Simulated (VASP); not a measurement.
# Ti2Cd (I4/mmm) in VASP: a series of runs, part 2 of 2

VASP 6.6.1. Earlier steps stand in the parts before.

**3. Single point, r2SCAN (biaxial strain in the a-b plane: +2.0 %, then relaxed in part)**

Input file POSCAR:

```
Ti2Cd
1.0
    2.8974476477      0.0000000000      0.0000000000
    0.0000000000      2.8974476477      0.0000000000
    0.0000000000      0.0000000000     13.2672111358
Ti Cd
4 2
Direct
    0.0000000000      0.0000000000      0.3230134653
    0.5000000000      0.5000000000      0.1769865347
    0.5000000000      0.5000000000      0.8230134653
    0.0000000000      0.0000000000      0.6769865347
    0.0000000000      0.0000000000      0.0000000000
    0.5000000000      0.5000000000      0.5000000000
```

Input file INCAR.step1:

```
SYSTEM = Ti2Cd
PREC = Accurate
ENCUT = 550
ISMEAR = 0
SIGMA = 0.1
LREAL = .FALSE.
LASPH = .TRUE.
NELM = 120
NBANDS = 45
GGA = PE
ALGO = Normal
EDIFF = 1E-5
LWAVE = .TRUE.
LCHARG = .FALSE.
GGA_COMPAT = .FALSE.
```

Input file INCAR.step2:

```
SYSTEM = Ti2Cd
PREC = Accurate
ENCUT = 550
EDIFF = 1E-6
ISMEAR = 0
SIGMA = 0.1
LREAL = .FALSE.
LASPH = .TRUE.
NELM = 120
ALGO = Normal
ISIF = 2
LWAVE = .FALSE.
LCHARG = .FALSE.
METAGGA = R2SCAN
LMIXTAU = .TRUE.
NBANDS = 45
ISTART = 1
GGA_COMPAT = .FALSE.
```

Input file KPOINTS:

```
Automatic mesh
0
G
  12 12 4
  0 0 0
```

Potentials or basis: VASP PAW PBE potentials, release 64 (Ti_sv, Cd).

Run with:

```bash
> cat potpaw_PBE.64/Ti_sv/POTCAR potpaw_PBE.64/Cd/POTCAR > POTCAR
> cp INCAR.step1 INCAR
> mpirun -np 1 vasp_std > vasp.out
> cp INCAR.step2 INCAR
> mpirun -np 1 vasp_std > vasp.out
```

OUTCAR:

```text
SYSTEM = Ti2Cd
   PREC = Accurate
   ENCUT = 550
   EDIFF = 1E-6
   ISMEAR = 0
   LREAL = .FALSE.
   LASPH = .TRUE.
   NELM = 120
   ISIF = 2
   METAGGA = R2SCAN
   ISTART = 1

 ion  position               nearest neighbor table
   1  0.000  0.000  0.323-   2 2.82   2 2.82   2 2.82   2 2.82   6 3.12   6 3.12   6 3.12   6 3.12

   2  0.500  0.500  0.177-   1 2.82   1 2.82   1 2.82   1 2.82   5 3.12   5 3.12   5 3.12   5 3.12

   3  0.500  0.500  0.823-   4 2.82   4 2.82   4 2.82   4 2.82   5 3.12   5 3.12   5 3.12   5 3.12

   4  0.000  0.000  0.677-   3 2.82   3 2.82   3 2.82   3 2.82   6 3.12   6 3.12   6 3.12   6 3.12

   5  0.000  0.000  0.000-   2 3.12   3 3.12   2 3.12   3 3.12   2 3.12   3 3.12   2 3.12   3 3.12

   6  0.500  0.500  0.500-   1 3.12   4 3.12   1 3.12   4 3.12   1 3.12   4 3.12   1 3.12   4 3.12

  LATTYP: Found a simple tetragonal cell.
 ALAT       =     2.8974476477
 C/A-ratio  =     4.5789304067

  Lattice vectors:

 A1 = (   2.8974476477,   0.0000000000,   0.0000000000)
 A2 = (   0.0000000000,   2.8974476477,   0.0000000000)
 A3 = (   0.0000000000,   0.0000000000,  13.2672111358)

Analysis of symmetry for initial positions (statically):
=====================================================================
 Subroutine PRICEL returns following result:

  LATTYP: Found a body centered tetragonal cell.
 ALAT       =     2.8974476477
 C/A-ratio  =     4.5789304067

  Lattice vectors:

 A1 = (  -1.4487238238,   1.4487238239,   6.6336055679)
 A2 = (   1.4487238239,  -1.4487238239,   6.6336055679)
 A3 = (   1.4487238238,   1.4487238238,  -6.6336055679)

   2 primitive cells build up your supercell.

 Routine SETGRP: Setting up the symmetry group for a
 simple tetragonal supercell.

 Subroutine GETGRP returns: Found 16 space group operations
 (whereof 16 operations were pure point group operations)
 out of a pool of 16 trial point group operations.

The static configuration has the point symmetry D_4h.

Analysis of symmetry for dynamics (positions and initial velocities):
=====================================================================
 Subroutine PRICEL returns following result:

  LATTYP: Found a body centered tetragonal cell.
 ALAT       =     2.8974476477
 C/A-ratio  =     4.5789304067

  Lattice vectors:

 A1 = (  -1.4487238238,   1.4487238239,   6.6336055679)
 A2 = (   1.4487238239,  -1.4487238239,   6.6336055679)
 A3 = (   1.4487238238,   1.4487238238,  -6.6336055679)

   2 primitive cells build up your supercell.

 Routine SETGRP: Setting up the symmetry group for a
 simple tetragonal supercell.

 Subroutine GETGRP returns: Found 16 space group operations
 (whereof 16 operations were pure point group operations)
 out of a pool of 16 trial point group operations.

The dynamic configuration has the point symmetry D_4h.

 Subroutine INISYM returns: Found 16 space group operations
 (whereof 16 operations are pure point group operations),
[... 43 lines left out ...]
     0.028760945  0.028760945  0.018843448

  Shift w.r.t. Gamma in fractional coordinates (k-lattice)
     0.000000000  0.000000000  0.000000000

 Subroutine IBZKPT returns following result:
 ===========================================

 Found     84 irreducible k-points:

 Following reciprocal coordinates:
            Coordinates               Weight
  0.000000  0.000000  0.000000      1.000000
  0.083333  0.000000  0.000000      4.000000
  0.166667  0.000000  0.000000      4.000000
  0.250000  0.000000  0.000000      4.000000
  0.333333  0.000000  0.000000      4.000000
  0.416667  0.000000  0.000000      4.000000
[... 16 lines left out ...]
  0.333333  0.333333  0.000000      4.000000
  0.416667  0.333333  0.000000      8.000000
 [... further k-points ...]
   k-points           NKPTS =     84   k-points in BZ     NKDIM =     84   number of bands    NBANDS=     45
   number of dos      NEDOS =    301   number of ions     NIONS =      6
   total plane-waves  NPLWV =  62208
   dimension x,y,z NGX =    24 NGY =   24 NGZ =  108
   dimension x,y,z NGXF=    48 NGYF=   48 NGZF=  216
   ions per type =               4   2
   NGX,Y,Z   is equivalent  to a cutoff of  13.77, 13.77, 13.53 a.u.
   NGXF,Y,Z  is equivalent  to a cutoff of  27.54, 27.54, 27.07 a.u.
 SYSTEM =  Ti2Cd
   PREC   = accura    normal or accurate (medium, high low for compatibility)
   ISTART =      1    job   : 0-new  1-cont  2-samecut
   ICHARG =      0    charge: 1-file 2-atom 10-const
   ISPIN  =      1    spin polarized calculation?
   LNONCOLLINEAR =      F non collinear calculations
   LSORBIT =      F    spin-orbit coupling
   LASPH  =      T    aspherical Exc in radial PAW
   ENCUT  =  550.0 eV  40.42 Ry    6.36 a.u.   5.54  5.54 25.37*2*pi/ulx,y,z
   NELM   =    120;   NELMIN=  2; NELMDL=  0     # of ELM steps
   EDIFF  = 0.1E-05   stopping-criterion for ELM
   LREAL  =      F    real-space projection
   EDIFFG = 0.1E-04   stopping-criterion for IOM
   NSW    =      0    number of steps for IOM
   IBRION =     -1    ionic relax: 0-MD 1-quasi-New 2-CG
   NFREE  =      0    steps in history (QN), initial steepest desc. (CG)
   ISIF   =      2    stress and relaxation
   ISYM   =      2    0-nonsym 1-usesym 2-fastsym
   POTIM  = 0.5000    time-step for ionic-motion
   TEBEG  =    0.0;   TEEND  =   0.0 temperature during run
   PSTRESS=    0.0 pullay stress
   NELECT =      72.0000    total number of electrons
   NUPDOWN=      -1.0000    fix difference up-down
   EMIN   =  10.00;   EMAX   =-10.00  energy-range for DOS
   EFERMI =   0.00;   METHOD = LEGACY
   ISMEAR =     0;   SIGMA  =   0.10  broadening in eV -4-tet -1-fermi 0-gaus
   EFERMI_NEDOS =   21; number of points for ismear=-14 and -15
   IALGO  =     38    algorithm
   IMIX   =      4    mixing-type and parameters
     AMIX     =   0.40;   BMIX     =  1.00
     AMIX_MAG =   1.60;   BMIX_MAG =  1.00
  volume/ion in A,a.u.               =      18.56       125.27
  Fermi-wavevector in a.u.,A,eV,Ry     =   1.415518  2.674941 27.261872  2.003691
  Thomas-Fermi vector in A             =   2.536948
   LORBIT       =      0    0 simple, 1 ext, 2 COOP (PROOUT), +10 PAW based schemes
   METAGGA = R2SCAN    functional components
   LHFCALC =     F    Hartree Fock is set to
   AEXX    =    0.0000 exact exchange contribution
   IVDW    =     0    specifies the selected vdW correction
   LEPSILON=     F    determine dielectric tensor
   LRPA    =     F    only Hartree local field effects (RPA)
 non-spin polarized calculation
 Gauss-broadening in eV      SIGMA  =   0.10
  energy-cutoff  :      550.00
  volume of cell :      111.38
 maximum number of plane-waves:      3303
 NGX is ok and might be reduce to    24
   NGX = 11   NGY = 11   NGZ = 51

 number of electron      72.0000009 magnetization

 Free energy of the ion-electron system (eV)
  ---------------------------------------------------
  ext. energy  EPLUGINS =         0.00000000
  ---------------------------------------------------
  free energy    TOTEN  =       -92.54126397 eV

  energy without entropy =      -92.52579923  energy(sigma->0) =      -92.53353160

 E-fermi :   6.3154     XC(G=0): -12.2933

 val. band max:        6.3129495896   @ k =   0.0833   0.0000   0.0000
 cond. band min:       6.3247441157   @ k =   0.4167   0.0000   0.5000
 fundamental gap:      0.0117945262
 Fermi energy:         6.3154333548

 k-point     1 :       0.0000    0.0000    0.0000
  band No.  band energies     occupation
      1     -53.0616      2.00000
      2     -53.0616      2.00000
      3     -52.9432      2.00000
      4     -52.9432      2.00000
      5     -28.3802      2.00000
      6     -28.3784      2.00000
[... 1141 lines left out ...]
     44       8.4430      0.00000
     45       8.6451      0.00000

 [... further k-points ...]

------------------------ aborting loop because EDIFF is reached ----------------------------------------

  FORCE on cell =-STRESS in cart. coord.  units (eV):
  Direction    XX          YY          ZZ          XY          YZ          ZX
  --------------------------------------------------------------------------------------
  -------------------------------------------------------------------------------------
  Total       -1.9861185     -1.9861185      0.2679321      0.0000000     -0.0000000      0.0000000
  in kB      -28.5696492    -28.5696492      3.8541130      0.0000000     -0.0000000      0.0000000
  external PRESSURE =     -17.7617285 kB  Pullay stress =       0.0000000 kB

 VOLUME and BASIS-vectors are now :
 -----------------------------------------------------------------------------
  energy-cutoff  :      550.00
  volume of cell :      111.38
      direct lattice vectors                 reciprocal lattice vectors
     2.897447648  0.000000000  0.000000000     0.345131344  0.000000000  0.000000000
     0.000000000  2.897447648  0.000000000     0.000000000  0.345131344  0.000000000
     0.000000000  0.000000000 13.267211136     0.000000000  0.000000000  0.075373791

 POSITION                                       TOTAL-FORCE (eV/Angst)
 -----------------------------------------------------------------------------------
      0.00000      0.00000      4.28549         0.000000      0.000000      0.015833
      1.44872      1.44872      2.34812         0.000000     -0.000000     -0.015833
      1.44872      1.44872     10.91909        -0.000000      0.000000      0.015833
      0.00000      0.00000      8.98172        -0.000000     -0.000000     -0.015833
      0.00000      0.00000      0.00000         0.000000     -0.000000      0.000000
      1.44872      1.44872      6.63361         0.000000      0.000000     -0.000000
 -----------------------------------------------------------------------------------
    total drift:                                0.000000     -0.000000      0.000000

  FREE ENERGIE OF THE ION-ELECTRON SYSTEM (eV)
  ---------------------------------------------------
  free  energy   TOTEN  =       -92.5412639657 eV

  energy  without entropy=      -92.5257992330  energy(sigma->0) =      -92.53353160
```

Run time: 49 min. Hardware: 1 thread of Oxide Virtual Turin-like, shared host; peak memory 0.47 GiB.

What came out:

```
Free energy            : -92.5413 eV
Pressure               : -1.8 GPa
Largest force          : 0.016 eV/Å
Band gap on the k mesh : zero (bands 36 and 37 overlap by 0.47 eV)
```

Forces on the atoms (eV/Å):
```
Ti   0.000  0.000  0.016
Ti   0.000  0.000 -0.016
Ti   0.000  0.000  0.016
Ti   0.000  0.000 -0.016
Cd   0.000  0.000  0.000
Cd   0.000  0.000  0.000
```

Levels at points of the mesh, in eV from the Fermi level:
```csv
k point,band 32,band 33,band 34,band 35,band 36,band 37,band 38,band 39,band 40,band 41
"(0.00, 0.00, 0.00)",-2.10,-1.58,-1.56,-0.68,0.07,0.10,0.10,1.24,1.24,1.33
"(0.50, 0.00, 0.00)",-2.06,-1.12,-1.12,-1.10,-1.10,0.35,0.35,0.35,0.35,1.12
"(0.50, 0.50, 0.00)",-1.56,-1.13,-1.13,-0.16,-0.16,1.54,1.54,1.70,1.70,2.16
"(0.00, 0.00, 0.50)",-2.47,-1.57,-1.57,-0.35,-0.35,0.09,0.09,1.28,1.28,1.28
"(0.50, 0.00, 0.50)",-1.94,-1.49,-1.49,-0.79,-0.79,0.33,0.33,0.35,0.35,1.11
"(0.50, 0.50, 0.50)",-1.39,-1.39,-1.39,0.44,0.44,0.44,0.44,2.21,2.21,2.34
```

Caveat: the cell differs from its parent crystal (biaxial strain in the a-b plane: +2.0 %, then relaxed in part); the PAW data sets were made with another functional, which shifts forces and pressure a little.

**4. Single point, r2SCAN (biaxial strain in the a-b plane: +6.0 %)**

Input file POSCAR:

```
Ti2Cd
1.0
    3.0110730456      0.0000000000      0.0000000000
    0.0000000000      3.0110730456      0.0000000000
    0.0000000000      0.0000000000     13.0221612507
Ti Cd
4 2
Direct
    0.0000000000      0.0000000000      0.3236303285
    0.5000000000      0.5000000000      0.1763696715
    0.5000000000      0.5000000000      0.8236303285
    0.0000000000      0.0000000000      0.6763696715
    0.0000000000      0.0000000000      0.0000000000
    0.5000000000      0.5000000000      0.5000000000
```

Input file INCAR.step1:

```
SYSTEM = Ti2Cd
ALGO     = Normal         ! electronic algorithm
EDIFF    = 1E-5           ! SCF threshold, eV
ENCUT    = 550            ! plane-wave cutoff, eV
GGA      = PE             ! functional
GGA_COMPAT= .FALSE.      
ISMEAR   = 0              ! smearing method
LASPH    = .TRUE.         ! aspherical terms in the spheres
LCHARG   = .FALSE.        ! write CHGCAR
LREAL    = .FALSE.        ! projectors in reciprocal space
LWAVE    = .TRUE.         ! write WAVECAR
NBANDS   = 45             ! bands
NELM     = 120            ! most SCF steps
PREC     = Accurate       ! precision mode
SIGMA    = 0.1            ! smearing width, eV
```

Input file INCAR.step2:

```
SYSTEM = Ti2Cd
ALGO     = Normal         ! electronic algorithm
EDIFF    = 1E-6           ! SCF threshold, eV
ENCUT    = 550            ! plane-wave cutoff, eV
GGA_COMPAT= .FALSE.      
ISIF     = 2              ! what is computed and relaxed
ISMEAR   = 0              ! smearing method
ISTART   = 1            
LASPH    = .TRUE.         ! aspherical terms in the spheres
LCHARG   = .TRUE.         ! write CHGCAR
LELF     = .TRUE.         ! ELF
LMIXTAU  = .TRUE.       
LREAL    = .FALSE.        ! projectors in reciprocal space
LVHAR    = .TRUE.       
LWAVE    = .FALSE.        ! write WAVECAR
METAGGA  = R2SCAN         ! meta-GGA
NBANDS   = 45             ! bands
NELM     = 120            ! most SCF steps
PREC     = Accurate       ! precision mode
SIGMA    = 0.1            ! smearing width, eV
```

Input file KPOINTS:

```
k-points
0
G
  12 12 4
  0 0 0
```

Run with:

```bash
> cat potpaw_PBE.64/Ti_sv/POTCAR potpaw_PBE.64/Cd/POTCAR > POTCAR
> cp INCAR.step1 INCAR
> mpirun -np 1 vasp_std > vasp.out
> cp INCAR.step2 INCAR
> mpirun -np 1 vasp_std > vasp.out
```

Run time: 37 min. Hardware: 1 thread of Oxide Virtual Turin-like, shared host; peak memory 0.47 GiB.

Results (log left out):

* Free energy: -92.2448 eV
* Pressure: -6.8 GPa
* Largest force: 0.113 eV/Å
* Band gap on the k mesh: zero (bands 36 and 37 overlap by 0.29 eV)

Forces on the atoms (eV/Å):
```
Ti   0.000  0.000 -0.113
Ti   0.000  0.000  0.113
Ti   0.000  0.000 -0.113
Ti   0.000  0.000  0.113
Cd   0.000  0.000  0.000
Cd   0.000  0.000  0.000
```

Stress tensor (GPa, compression positive):
```
-8.28  0.00  0.00
 0.00 -8.28  0.00
 0.00  0.00 -3.89
```

Levels at points of the mesh, in eV from the Fermi level:
```
           k point  band 33  band 34  band 35  band 36  band 37  band 38  band 39  band 40
(0.00, 0.00, 0.00)    -1.53    -1.51    -0.32     0.16     0.19     0.52     0.96     0.96
(0.50, 0.00, 0.00)    -1.16    -1.16    -1.10    -1.10     0.36     0.36     0.41     0.41
(0.50, 0.50, 0.00)    -1.11    -1.11    -0.41    -0.41     1.09     1.09     1.51     1.51
(0.00, 0.00, 0.50)    -1.52    -1.52     0.04     0.04     0.17     0.17     1.01     1.01
(0.50, 0.00, 0.50)    -1.37    -1.37    -0.88    -0.88     0.36     0.36     0.39     0.39
(0.50, 0.50, 0.50)    -1.38    -1.38     0.17     0.17     0.17     0.17     1.93     1.93
```

Caveat: the cell differs from its parent crystal (biaxial strain in the a-b plane: +6.0 %); the cell stands under tension; the PAW data sets were made with another functional, which shifts forces and pressure a little.

**5. Summary**

```csv
cell,gap on the mesh (eV),pressure (GPa),largest force (eV/Å)
"a = 2.897, b = 2.897, c = 13.346 Å, 6 atoms, atomic positions A",none,-2.3,0.01
"a = 2.897, b = 2.897, c = 13.267 Å, 6 atoms, atomic positions B",none,-1.8,0.02
"a = 3.011, b = 3.011, c = 13.022 Å, 6 atoms, atomic positions C",none,-6.8,0.11
```

Alike in all rows: task single point; level r2SCAN; potentials or basis VASP PAW PBE potentials, release 64 (Ti_sv, Cd); no spin polarisation; k mesh 12 × 12 × 4; cutoff (eV) 550; smearing gaussian 0.1 eV.

Caveats: the PAW data sets were made with another functional, which shifts forces and pressure a little; the cell stands under tension (at least some runs).

Total energies depend on the potentials used, so only differences within one code and one set of settings carry meaning.
